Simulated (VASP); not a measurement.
# Ga94SiN96 (a cell with a defect) in VASP: a series of runs, part 2 of 2

VASP 6.6.1. Earlier steps stand in the parts before.

## (5) Single point, PBE

INCAR

```
PREC     = Accurate       # precision mode
ENCUT    = 520            # plane-wave cutoff, eV
EDIFF    = 1E-7           # SCF threshold, eV
ISMEAR   = -1             # smearing method
SIGMA    = 0.01           # smearing width, eV
LREAL    = Auto         
LASPH    = True           # aspherical terms in the spheres
NELM     = 60             # most SCF steps
ALGO     = Normal         # electronic algorithm
ISIF     = 2              # what is computed and relaxed
LWAVE    = False          # write WAVECAR
LCHARG   = False          # write CHGCAR
GGA      = PE             # functional
NBANDS   = 954            # bands
NELECT   = 1708.0       
LUSENCCL = False
```

KPOINTS

```
regular mesh
0
Gamma
  1 1 1
```

POSCAR

```
Ga94SiN96
1.0
   12.8744853837      0.0000000000      0.0000000000
   -6.4372426918     11.1496314029      0.0000000000
    0.0000000000      0.0000000000     15.7306019831
Ga N Si
94 96 1
Direct
    0.1667587601      0.0830730780      0.1670638476
    0.0854667891      0.1676955925      0.3348923829
    0.1673855431      0.0843234332      0.4992437894
    0.0846621979      0.1684437477      0.6649908762
    0.1671588638      0.0838725249      0.8322924536
    0.0836014032      0.1667924890      0.9999158107
[... 183 lines left out ...]
    0.8341683285      0.9173367309      0.7921657854
    0.3318272799      0.4132113221      0.3339160799
```

Potentials or basis: VASP PAW PBE potentials, release 64 (Ga_d, N, Si).

Launch:

```console
> cat potpaw_PBE.64/Ga_d/POTCAR potpaw_PBE.64/N/POTCAR potpaw_PBE.64/Si/POTCAR > POTCAR
> mpirun -np 1 vasp_gam > vasp.out
```

OUTCAR:

```text
PREC = Accurate
   ENCUT = 520
   EDIFF = 1E-7
   ISMEAR = -1
   LREAL = Auto
   LASPH = True
   NELM = 60
   ISIF = 2
   GGA = PE
   NELECT = 1708.0

 ion  position               nearest neighbor table
   1  0.167  0.083  0.167- 114 1.97  95 1.97  96 1.97 120 1.97
   2  0.085  0.168  0.335-  98 1.96  95 1.97 167 1.98 101 2.03
   3  0.167  0.084  0.499-  98 1.97 122 1.97 116 1.97  97 1.98
   4  0.085  0.168  0.665- 103 1.96 169 1.97  97 1.97 100 1.99
   5  0.167  0.084  0.832- 100 1.97 124 1.97 118 1.97  99 1.99
   6  0.084  0.167  1.000- 105 1.96 171 1.97  99 1.97  96 1.98
[... 183 lines left out ...]
 190  0.834  0.917  0.792-  75 1.96  93 1.96  69 1.97  92 1.99
 191  0.332  0.413  0.334- 128 1.70 131 1.82 101 1.82 125 1.82

  LATTYP: Found a hexagonal cell.
 ALAT       =    12.8744853837
 C/A-ratio  =     1.2218431661

  Lattice vectors:

 A1 = (  12.8744853837,   0.0000000000,   0.0000000000)
 A2 = (  -6.4372426918,  11.1496314029,   0.0000000000)
 A3 = (   0.0000000000,   0.0000000000,  15.7306019831)

Analysis of symmetry for initial positions (statically):
=====================================================================
 Subroutine PRICEL returns:
 Original cell was already a primitive cell.

 Routine SETGRP: Setting up the symmetry group for a
 hexagonal supercell.

 Subroutine GETGRP returns: Found  1 space group operations
 (whereof  1 operations were pure point group operations)
 out of a pool of 24 trial point group operations.

The static configuration has the point symmetry C_1 .

Analysis of symmetry for dynamics (positions and initial velocities):
=====================================================================
 Subroutine PRICEL returns:
[... 226 lines left out ...]
   IMIX   =      4    mixing-type and parameters
     AMIX     =   0.40;   BMIX     =  1.00
     AMIX_MAG =   1.60;   BMIX_MAG =  1.00
  volume/ion in A,a.u.               =      11.82        79.78
  Fermi-wavevector in a.u.,A,eV,Ry     =   1.491622  2.818757 30.272108  2.224937
  Thomas-Fermi vector in A             =   2.604254
   LORBIT       =      0    0 simple, 1 ext, 2 COOP (PROOUT), +10 PAW based schemes
   GGA     = PE    functional components
   LHFCALC =     F    Hartree Fock is set to
   AEXX    =    0.0000 exact exchange contribution
   IVDW    =     0    specifies the selected vdW correction
   LEPSILON=     F    determine dielectric tensor
   LRPA    =     F    only Hartree local field effects (RPA)
 non-spin polarized calculation
  energy-cutoff  :      520.00
  volume of cell :     2258.06
 maximum number of plane-waves:     30423
 NGX is ok and might be reduce to    96
   NGX = 47   NGY = 47   NGZ = 59

 number of electron    1707.9998933 magnetization

 Free energy of the ion-electron system (eV)
  ---------------------------------------------------
  ext. energy  EPLUGINS =         0.00000000
  ---------------------------------------------------
  free energy    TOTEN  =     -1148.69385517 eV

  energy without entropy =    -1148.69385517  energy(sigma->0) =    -1148.69385517

 E-fermi :   6.3182     XC(G=0): -11.4638

 val. band max:        6.0098885535   @ k =   0.0000   0.0000   0.0000
 cond. band min:       6.6675179474   @ k =   0.0000   0.0000   0.0000
 fundamental gap:      0.6576293939
 Fermi energy:         6.3182023435

 k-point     1 :       0.0000    0.0000    0.0000
  band No.  band energies     occupation
      1     -10.8983      2.00000
      2     -10.7057      2.00000
      3     -10.5225      2.00000
      4     -10.4708      2.00000
      5     -10.4169      2.00000
      6     -10.4080      2.00000
[... 858 lines left out ...]
    865       8.9753      0.00000
    866       8.9849      0.00000
 [bands above 866 left out]

------------------------ aborting loop because EDIFF is reached ----------------------------------------

  FORCE on cell =-STRESS in cart. coord.  units (eV):
  Direction    XX          YY          ZZ          XY          YZ          ZX
  --------------------------------------------------------------------------------------
  -------------------------------------------------------------------------------------
  Total       18.8790287     18.7255309     12.4793128     -0.0019641      1.3275842      0.0111855
  in kB       13.3953633     13.2864510      8.8545302     -0.0013936      0.9419697      0.0079366
  external PRESSURE =      11.8454482 kB  Pullay stress =       0.0000000 kB

 VOLUME and BASIS-vectors are now :
 -----------------------------------------------------------------------------
  energy-cutoff  :      520.00
  volume of cell :     2258.06
      direct lattice vectors                 reciprocal lattice vectors
    12.874485384  0.000000000  0.000000000     0.077673008  0.044844532 -0.000000000
    -6.437242692 11.149631403  0.000000000     0.000000000  0.089689064  0.000000000
     0.000000000  0.000000000 15.730601983     0.000000000 -0.000000000  0.063570358

 POSITION                                       TOTAL-FORCE (eV/Angst)
 -----------------------------------------------------------------------------------
      1.61217      0.92623      2.62801         0.000314      0.000494      0.000066
      0.02084      1.86974      5.26806         0.003419     -0.007478      0.010880
      1.61219      0.94018      7.85341        -0.001058      0.004043     -0.004695
      0.00567      1.87809     10.46071        -0.001829      0.000024     -0.004790
      1.61218      0.93515     13.09246        -0.000047     -0.001169      0.000098
      0.00264      1.85967     15.72928         0.000965      0.001925     -0.001216
[... 183 lines left out ...]
      4.83437     10.22797     12.46124        -0.001534     -0.000515      0.003107
      1.61216      4.60715      5.25270        -0.001191     -0.002238      0.002784
 -----------------------------------------------------------------------------------
    total drift:                                0.051932     -0.019241     -0.025822

  FREE ENERGIE OF THE ION-ELECTRON SYSTEM (eV)
  ---------------------------------------------------
  free  energy   TOTEN  =     -1148.6938551703 eV

  energy  without entropy=    -1148.6938551703  energy(sigma->0) =    -1148.69385517
```

stdout:

```text
[vt-gpu-oa-0:13580] opal_ifinit: socket() failed with errno=97
 Offloading initialized ...    1 GPUs detected
 POSCAR found type information on POSCAR GaN Si
 POSCAR found :  3 types and     191 ions
 scaLAPACK will be used selectively (only on CPU)
 LDA part: xc-table for (Slater+PW92), standard interpolation
 POSCAR, INCAR and KPOINTS ok, starting setup
 FFT: planning ... GRIDC
 FFT: planning ... GRID_SOFT
 FFT: planning ... GRID
 WAVECAR not read
 entering main loop
 the old and the new charge density differ
 old charge density:  1706.00000 new 1707.99990
    0.749E+01
```

Run time: 11 min. Hardware: 1 × NVIDIA H100 80GB with 1 thread of Intel Xeon Platinum 8481C at 2.70GHz (Sapphire Rapids), shared host; peak memory 2.6 GiB.

Results:

```yaml
Free_energy: -1148.6939 eV
Largest_force: 0.048 eV/Å
```

Caveat: the k points lie up to 0.56 Å⁻¹ apart; the cell carries a net charge on a neutralising background, which shifts energy and pressure; the cell is charged against a uniform background, so pressure and absolute levels hang on convention.
